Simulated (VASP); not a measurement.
# Cr3N4 (Fd-3m) in VASP: single point with r2SCAN

Aim: the single point of Cr3N4 with r2SCAN.

Program: VASP 6.6.1. These are calculated values, not measurements. Logs are shortened: lines on timing, memory, paths and dates and some standing lists are left out, and cuts for length are marked.

### 1 The cell of the first run

Symmetry: Fd-3m, No. 227, cubic system. The conventional cell has a = 8.181 Å, b = 8.181 Å, c = 8.181 Å, α = 90.00°, β = 90.00°, γ = 90.00°. Cr (site symmetry -43m) has 4 N at 1.82 Å within 2.4 Å. Cr (site symmetry -3m) has 6 N at 2.02 Å within 2.7 Å. N (site symmetry 3m) has 4 Cr at 1.82 to 2.02 Å within 2.4 Å.

### 2 Single point, r2SCAN, collinear spin, ferromagnetic start

The input, POSCAR:

```
Cr3N4
1.0
    0.0000000000      4.0905700000      4.0905700000
    4.0905700000      0.0000000000      4.0905700000
    4.0905700000      4.0905700000      0.0000000000
Cr N
6 8
Direct
    0.0000000000      0.0000000000      0.0000000000
    0.2500000000      0.2500000000      0.2500000000
    0.6250000000      0.1250000000      0.6250000000
    0.1250000000      0.6250000000      0.6250000000
    0.6250000000      0.6250000000      0.6250000000
    0.6250000000      0.6250000000      0.1250000000
    0.8713140000      0.3860580000      0.8713140000
    0.3860580000      0.8713140000      0.8713140000
    0.8713140000      0.8713140000      0.8713140000
    0.8713140000      0.8713140000      0.3860580000
    0.3786860000      0.8639420000      0.3786860000
    0.8639420000      0.3786860000      0.3786860000
    0.3786860000      0.3786860000      0.3786860000
    0.3786860000      0.3786860000      0.8639420000
```

The input, INCAR.step1:

```
PREC = Accurate ; ENCUT = 520
ISMEAR = 0 ; SIGMA = 0.1
LREAL = False ; LASPH = True
NELM = 150 ; ISPIN = 2
MAGMOM = 3 3 3 3 3 3 0 0 0 0 0 0 0 0 ; LMAXMIX = 4
NBANDS = 73 ; GGA = PE
ALGO = Normal ; EDIFF = 1E-4
LWAVE = True ; LCHARG = False
```

The input, INCAR.step2:

```
PREC = Accurate ; ENCUT = 520
EDIFF = 1E-6 ; ISMEAR = 0
SIGMA = 0.1 ; LREAL = False
LASPH = True ; NELM = 150
ALGO = Normal ; ISIF = 2
LWAVE = False ; LCHARG = False
ISPIN = 2 ; MAGMOM = 3 3 3 3 3 3 0 0 0 0 0 0 0 0
LORBIT = 11 ; LMAXMIX = 4
METAGGA = R2SCAN ; LMIXTAU = True
NBANDS = 73 ; ISTART = 1
```

The input, KPOINTS:

```
regular mesh
0
Gamma
  4 4 4
```

Potentials or basis: VASP PAW PBE potentials, release 64 (Cr_pv, N).

Run with:

```console
$ cat potpaw_PBE.64/Cr_pv/POTCAR potpaw_PBE.64/N/POTCAR > POTCAR
$ cp INCAR.step1 INCAR
$ mpirun -np 1 vasp_std > vasp.out
$ cp INCAR.step2 INCAR
$ mpirun -np 1 vasp_std > vasp.out
```

OUTCAR:

```text
PREC = Accurate
   ENCUT = 520
   EDIFF = 1E-6
   ISMEAR = 0
   LREAL = False
   LASPH = True
   NELM = 150
   ISIF = 2
   ISPIN = 2
   LORBIT = 11
   METAGGA = R2SCAN
   ISTART = 1

 ion  position               nearest neighbor table
   1  0.000  0.000  0.000-   7 1.82   8 1.82  10 1.82   9 1.82
   2  0.250  0.250  0.250-  11 1.82  12 1.82  14 1.82  13 1.82
   3  0.625  0.125  0.625-   9 2.02  13 2.02  10 2.02  12 2.02   8 2.02  14 2.02   5 2.89   6 2.89
                             4 2.89   5 2.89   6 2.89   4 2.89
   4  0.125  0.625  0.625-   9 2.02  13 2.02  10 2.02  11 2.02   7 2.02  14 2.02   5 2.89   6 2.89
                             3 2.89   3 2.89   5 2.89   6 2.89
   5  0.625  0.625  0.625-   7 2.02   8 2.02  10 2.02  11 2.02  12 2.02  14 2.02   3 2.89   4 2.89
                             6 2.89   6 2.89   3 2.89   4 2.89
   6  0.625  0.625  0.125-   9 2.02  13 2.02   7 2.02  11 2.02  12 2.02   8 2.02   5 2.89   3 2.89
                             4 2.89   5 2.89   3 2.89   4 2.89
   7  0.871  0.386  0.871-   1 1.82   5 2.02   4 2.02   6 2.02
   8  0.386  0.871  0.871-   1 1.82   5 2.02   3 2.02   6 2.02
   9  0.871  0.871  0.871-   1 1.82   3 2.02   4 2.02   6 2.02
  10  0.871  0.871  0.386-   1 1.82   5 2.02   4 2.02   3 2.02
  11  0.379  0.864  0.379-   2 1.82   5 2.02   4 2.02   6 2.02
  12  0.864  0.379  0.379-   2 1.82   5 2.02   3 2.02   6 2.02
  13  0.379  0.379  0.379-   2 1.82   3 2.02   4 2.02   6 2.02
  14  0.379  0.379  0.864-   2 1.82   5 2.02   4 2.02   3 2.02

  LATTYP: Found a face centered cubic cell.
 ALAT       =     8.1811400000

  Lattice vectors:

 A1 = (   0.0000000000,   4.0905700000,   4.0905700000)
 A2 = (   4.0905700000,   0.0000000000,   4.0905700000)
 A3 = (   4.0905700000,   4.0905700000,   0.0000000000)

Analysis of symmetry for initial positions (statically):
=====================================================================
 Subroutine PRICEL returns:
 Original cell was already a primitive cell.

 Routine SETGRP: Setting up the symmetry group for a
 face centered cubic supercell.

 Subroutine GETGRP returns: Found 48 space group operations
 (whereof 24 operations were pure point group operations)
 out of a pool of 48 trial point group operations.

The static configuration has the point symmetry T_d .
 The point group associated with its full space group is O_h .

Analysis of symmetry for dynamics (positions and initial velocities):
=====================================================================
 Subroutine PRICEL returns:
 Original cell was already a primitive cell.

 Routine SETGRP: Setting up the symmetry group for a
 face centered cubic supercell.

 Subroutine GETGRP returns: Found 48 space group operations
 (whereof 24 operations were pure point group operations)
 out of a pool of 48 trial point group operations.

The dynamic configuration has the point symmetry T_d .
 The point group associated with its full space group is O_h .

Analysis of structural, dynamic, and magnetic symmetry:
=====================================================================
 Subroutine PRICEL returns:
 Original cell was already a primitive cell.

 Routine SETGRP: Setting up the symmetry group for a
 face centered cubic supercell.

 Subroutine GETGRP returns: Found 48 space group operations
 (whereof 24 operations were pure point group operations)
 out of a pool of 48 trial point group operations.

The overall configuration has the point symmetry T_d .
 The point group associated with its full space group is O_h .

 Subroutine INISYM returns: Found 48 space group operations
 (whereof 24 operations are pure point group operations),
 and found     1 'primitive' translations

----------------------------------------------------------------------------------------

                                     Primitive cell

  volume of cell :     136.8931

  direct lattice vectors                    reciprocal lattice vectors
     0.000000000  4.090570000  4.090570000    -0.122232354  0.122232354  0.122232354
     4.090570000  0.000000000  4.090570000     0.122232354 -0.122232354  0.122232354
     4.090570000  4.090570000  0.000000000     0.122232354  0.122232354 -0.122232354

  length of vectors
     5.784939572  5.784939572  5.784939572     0.211712647  0.211712647  0.211712647

  position of ions in fractional coordinates (direct lattice)
     0.000000000  0.000000000  0.000000000
     0.250000000  0.250000000  0.250000000
     0.625000000  0.125000000  0.625000000
     0.125000000  0.625000000  0.625000000
     0.625000000  0.625000000  0.625000000
     0.625000000  0.625000000  0.125000000
     0.871314000  0.386058000  0.871314000
     0.386058000  0.871314000  0.871314000
     0.871314000  0.871314000  0.871314000
     0.871314000  0.871314000  0.386058000
     0.378686000  0.863942000  0.378686000
     0.863942000  0.378686000  0.378686000
[... 63 lines left out ...]
   NGXF,Y,Z  is equivalent  to a cutoff of  27.59, 27.59, 27.59 a.u.
 SYSTEM =  unknown system
   PREC   = accura    normal or accurate (medium, high low for compatibility)
   ISTART =      1    job   : 0-new  1-cont  2-samecut
   ICHARG =      0    charge: 1-file 2-atom 10-const
   ISPIN  =      2    spin polarized calculation?
   LNONCOLLINEAR =      F non collinear calculations
   LSORBIT =      F    spin-orbit coupling
   LASPH  =      T    aspherical Exc in radial PAW
   ENCUT  =  520.0 eV  38.22 Ry    6.18 a.u.  10.76 10.76 10.76*2*pi/ulx,y,z
   NELM   =    150;   NELMIN=  2; NELMDL=  0     # of ELM steps
   EDIFF  = 0.1E-05   stopping-criterion for ELM
   LREAL  =      F    real-space projection
   EDIFFG = 0.1E-04   stopping-criterion for IOM
   NSW    =      0    number of steps for IOM
   IBRION =     -1    ionic relax: 0-MD 1-quasi-New 2-CG
   NFREE  =      0    steps in history (QN), initial steepest desc. (CG)
   ISIF   =      2    stress and relaxation
   ISYM   =      2    0-nonsym 1-usesym 2-fastsym
   POTIM  = 0.5000    time-step for ionic-motion
   TEBEG  =    0.0;   TEEND  =   0.0 temperature during run
   PSTRESS=    0.0 pullay stress
   NELECT =     112.0000    total number of electrons
   NUPDOWN=      -1.0000    fix difference up-down
   EMIN   =  10.00;   EMAX   =-10.00  energy-range for DOS
   EFERMI =   0.00;   METHOD = LEGACY
   ISMEAR =     0;   SIGMA  =   0.10  broadening in eV -4-tet -1-fermi 0-gaus
   EFERMI_NEDOS =   21; number of points for ismear=-14 and -15
   IALGO  =     38    algorithm
   IMIX   =      4    mixing-type and parameters
     AMIX     =   0.40;   BMIX     =  1.00
     AMIX_MAG =   1.60;   BMIX_MAG =  1.00
  volume/ion in A,a.u.               =       9.78        65.99
  Fermi-wavevector in a.u.,A,eV,Ry     =   1.531159  2.893471 31.898158  2.344448
  Thomas-Fermi vector in A             =   2.638542
   LORBIT       =     11    0 simple, 1 ext, 2 COOP (PROOUT), +10 PAW based schemes
   METAGGA = R2SCAN    functional components
   LHFCALC =     F    Hartree Fock is set to
   AEXX    =    0.0000 exact exchange contribution
   IVDW    =     0    specifies the selected vdW correction
   LEPSILON=     F    determine dielectric tensor
   LRPA    =     F    only Hartree local field effects (RPA)
 spin polarized calculation
 Gauss-broadening in eV      SIGMA  =   0.10
  energy-cutoff  :      520.00
  volume of cell :      136.89
 maximum number of plane-waves:      3708
 NGX is ok and might be reduce to    48
   NGX = 21   NGY = 21   NGZ = 21

 number of electron     112.0000028 magnetization      11.9996502

 Free energy of the ion-electron system (eV)
  ---------------------------------------------------
  ext. energy  EPLUGINS =         0.00000000
  ---------------------------------------------------
  free energy    TOTEN  =      -170.73121628 eV

  energy without entropy =     -170.67173576  energy(sigma->0) =     -170.70147602

 E-fermi :   7.4998     XC(G=0): -13.1696

 val. band max:        7.4849283210   @ k =   0.5000   0.0000   0.0000
 cond. band min:       7.5015088740   @ k =   0.5000   0.5000   0.0000
 fundamental gap:      0.0165805530
 Fermi energy:         7.4998147347

 spin component 1

 k-point     1 :       0.0000    0.0000    0.0000
  band No.  band energies     occupation
      1     -39.1156      1.00000
      2     -39.1156      1.00000
      3     -39.1156      1.00000
      4     -39.1130      1.00000
      5     -39.1129      1.00000
      6     -39.1129      1.00000
[... 557 lines left out ...]
     67       8.3690      0.00000
     68       8.3892      0.00000
 Fermi energy:         7.4998147347

 spin component 2

 k-point     1 :       0.0000    0.0000    0.0000
  band No.  band energies     occupation
      1     -36.7155      1.00000
      2     -36.7155      1.00000
      3     -36.7155      1.00000
      4     -36.7102      1.00000
      5     -36.7102      1.00000
      6     -36.7101      1.00000
[... 557 lines left out ...]
     67      10.9583      0.00000
     68      10.9583      0.00000
 [bands above 68 left out]

------------------------ aborting loop because EDIFF is reached ----------------------------------------

  FORCE on cell =-STRESS in cart. coord.  units (eV):
  Direction    XX          YY          ZZ          XY          YZ          ZX
  --------------------------------------------------------------------------------------
  -------------------------------------------------------------------------------------
  Total       -1.2675406     -1.2675406     -1.2675406     -0.0000000      0.0000000     -0.0000000
  in kB      -14.8351166    -14.8351166    -14.8351166     -0.0000000      0.0000000     -0.0000000
  external PRESSURE =     -14.8351166 kB  Pullay stress =       0.0000000 kB

 VOLUME and BASIS-vectors are now :
 -----------------------------------------------------------------------------
  energy-cutoff  :      520.00
  volume of cell :      136.89
      direct lattice vectors                 reciprocal lattice vectors
     0.000000000  4.090570000  4.090570000    -0.122232354  0.122232354  0.122232354
     4.090570000  0.000000000  4.090570000     0.122232354 -0.122232354  0.122232354
     4.090570000  4.090570000  0.000000000     0.122232354  0.122232354 -0.122232354

 POSITION                                       TOTAL-FORCE (eV/Angst)
 -----------------------------------------------------------------------------------
      0.00000      0.00000      0.00000         0.000000      0.000000      0.000000
      2.04528      2.04528      2.04528         0.000000      0.000000      0.000000
      3.06793      5.11321      3.06793         0.000000      0.000000      0.000000
      5.11321      3.06793      3.06793         0.000000      0.000000      0.000000
      5.11321      5.11321      5.11321         0.000000      0.000000      0.000000
      3.06793      3.06793      5.11321         0.000000      0.000000      0.000000
      5.14337      7.12834      5.14337         0.021705     -0.021705      0.021705
      7.12834      5.14337      5.14337        -0.021705      0.021705      0.021705
      7.12834      7.12834      7.12834        -0.021705     -0.021705     -0.021705
      5.14337      5.14337      7.12834         0.021705      0.021705     -0.021705
      5.08306      3.09808      5.08306        -0.021705      0.021705     -0.021705
      3.09808      5.08306      5.08306         0.021705     -0.021705     -0.021705
      3.09808      3.09808      3.09808         0.021705      0.021705      0.021705
      5.08306      5.08306      3.09808        -0.021705     -0.021705      0.021705
 -----------------------------------------------------------------------------------
    total drift:                                0.000000      0.000000     -0.000000

  FREE ENERGIE OF THE ION-ELECTRON SYSTEM (eV)
  ---------------------------------------------------
  free  energy   TOTEN  =      -170.7312162843 eV

  energy  without entropy=     -170.6717357595  energy(sigma->0) =     -170.70147602

 total charge

# of ion       s       p       d       tot
------------------------------------------
    1        0.781   6.446   4.222  11.449
    2        0.781   6.446   4.222  11.449
    3        0.585   6.407   4.087  11.079
    4        0.585   6.407   4.087  11.079
    5        0.585   6.407   4.087  11.079
    6        0.585   6.407   4.087  11.079
    7        1.278   2.487   0.000   3.764
    8        1.278   2.487   0.000   3.764
    9        1.278   2.487   0.000   3.764
   10        1.278   2.487   0.000   3.764
   11        1.278   2.487   0.000   3.764
   12        1.278   2.487   0.000   3.764
   13        1.278   2.487   0.000   3.764
   14        1.278   2.487   0.000   3.764
--------------------------------------------------
tot         14.124  58.412  24.792  97.328

 magnetization (x)

# of ion       s       p       d       tot
------------------------------------------
    1        0.174   0.011   1.713   1.898
    2        0.174   0.011   1.713   1.898
    3        0.145   0.019   2.434   2.598
    4        0.145   0.019   2.434   2.598
    5        0.145   0.019   2.434   2.598
    6        0.145   0.019   2.434   2.598
    7       -0.010  -0.191   0.000  -0.201
    8       -0.010  -0.191   0.000  -0.201
    9       -0.010  -0.191   0.000  -0.201
   10       -0.010  -0.191   0.000  -0.201
   11       -0.010  -0.191   0.000  -0.201
   12       -0.010  -0.191   0.000  -0.201
   13       -0.010  -0.191   0.000  -0.201
   14       -0.010  -0.191   0.000  -0.201
--------------------------------------------------
tot          0.849  -1.430  13.160  12.579
```

Run time: 26 min. Hardware: 1 thread of Intel Xeon (Emerald Rapids), shared host; peak memory 0.5 GiB.

Results:

```
Free energy                                           : -170.7312 eV
Pressure                                              : -1.5 GPa
Largest force                                         : 0.038 eV/Å
Band gap on the k mesh                                : zero (filled and empty bands overlap)
Net moment                                            : 12.00 μB per cell
Site moments                                          : Cr +1.90, +2.60 (each value once); N -0.20 μB
Valence electrons inside the program's atomic spheres : Cr 11.45, 11.08 (each value once); N 3.76
```

Forces in eV/Å, atoms in the order of the input:
```
Cr   0.000  0.000  0.000
Cr   0.000  0.000  0.000
Cr   0.000  0.000  0.000
Cr   0.000  0.000  0.000
Cr   0.000  0.000  0.000
Cr   0.000  0.000  0.000
N    0.022 -0.022  0.022
N   -0.022  0.022  0.022
N   -0.022 -0.022 -0.022
N    0.022  0.022 -0.022
N   -0.022  0.022 -0.022
N    0.022 -0.022 -0.022
N    0.022  0.022  0.022
N   -0.022 -0.022  0.022
```

Caveat: the PAW data sets were made with another functional, which shifts forces and pressure a little; the run started ferromagnetic, and an antiferromagnetic order may lie lower in energy. With open d or f shells a metallic result of r2SCAN can be an artefact of self-interaction; +U or a hybrid may open a gap.
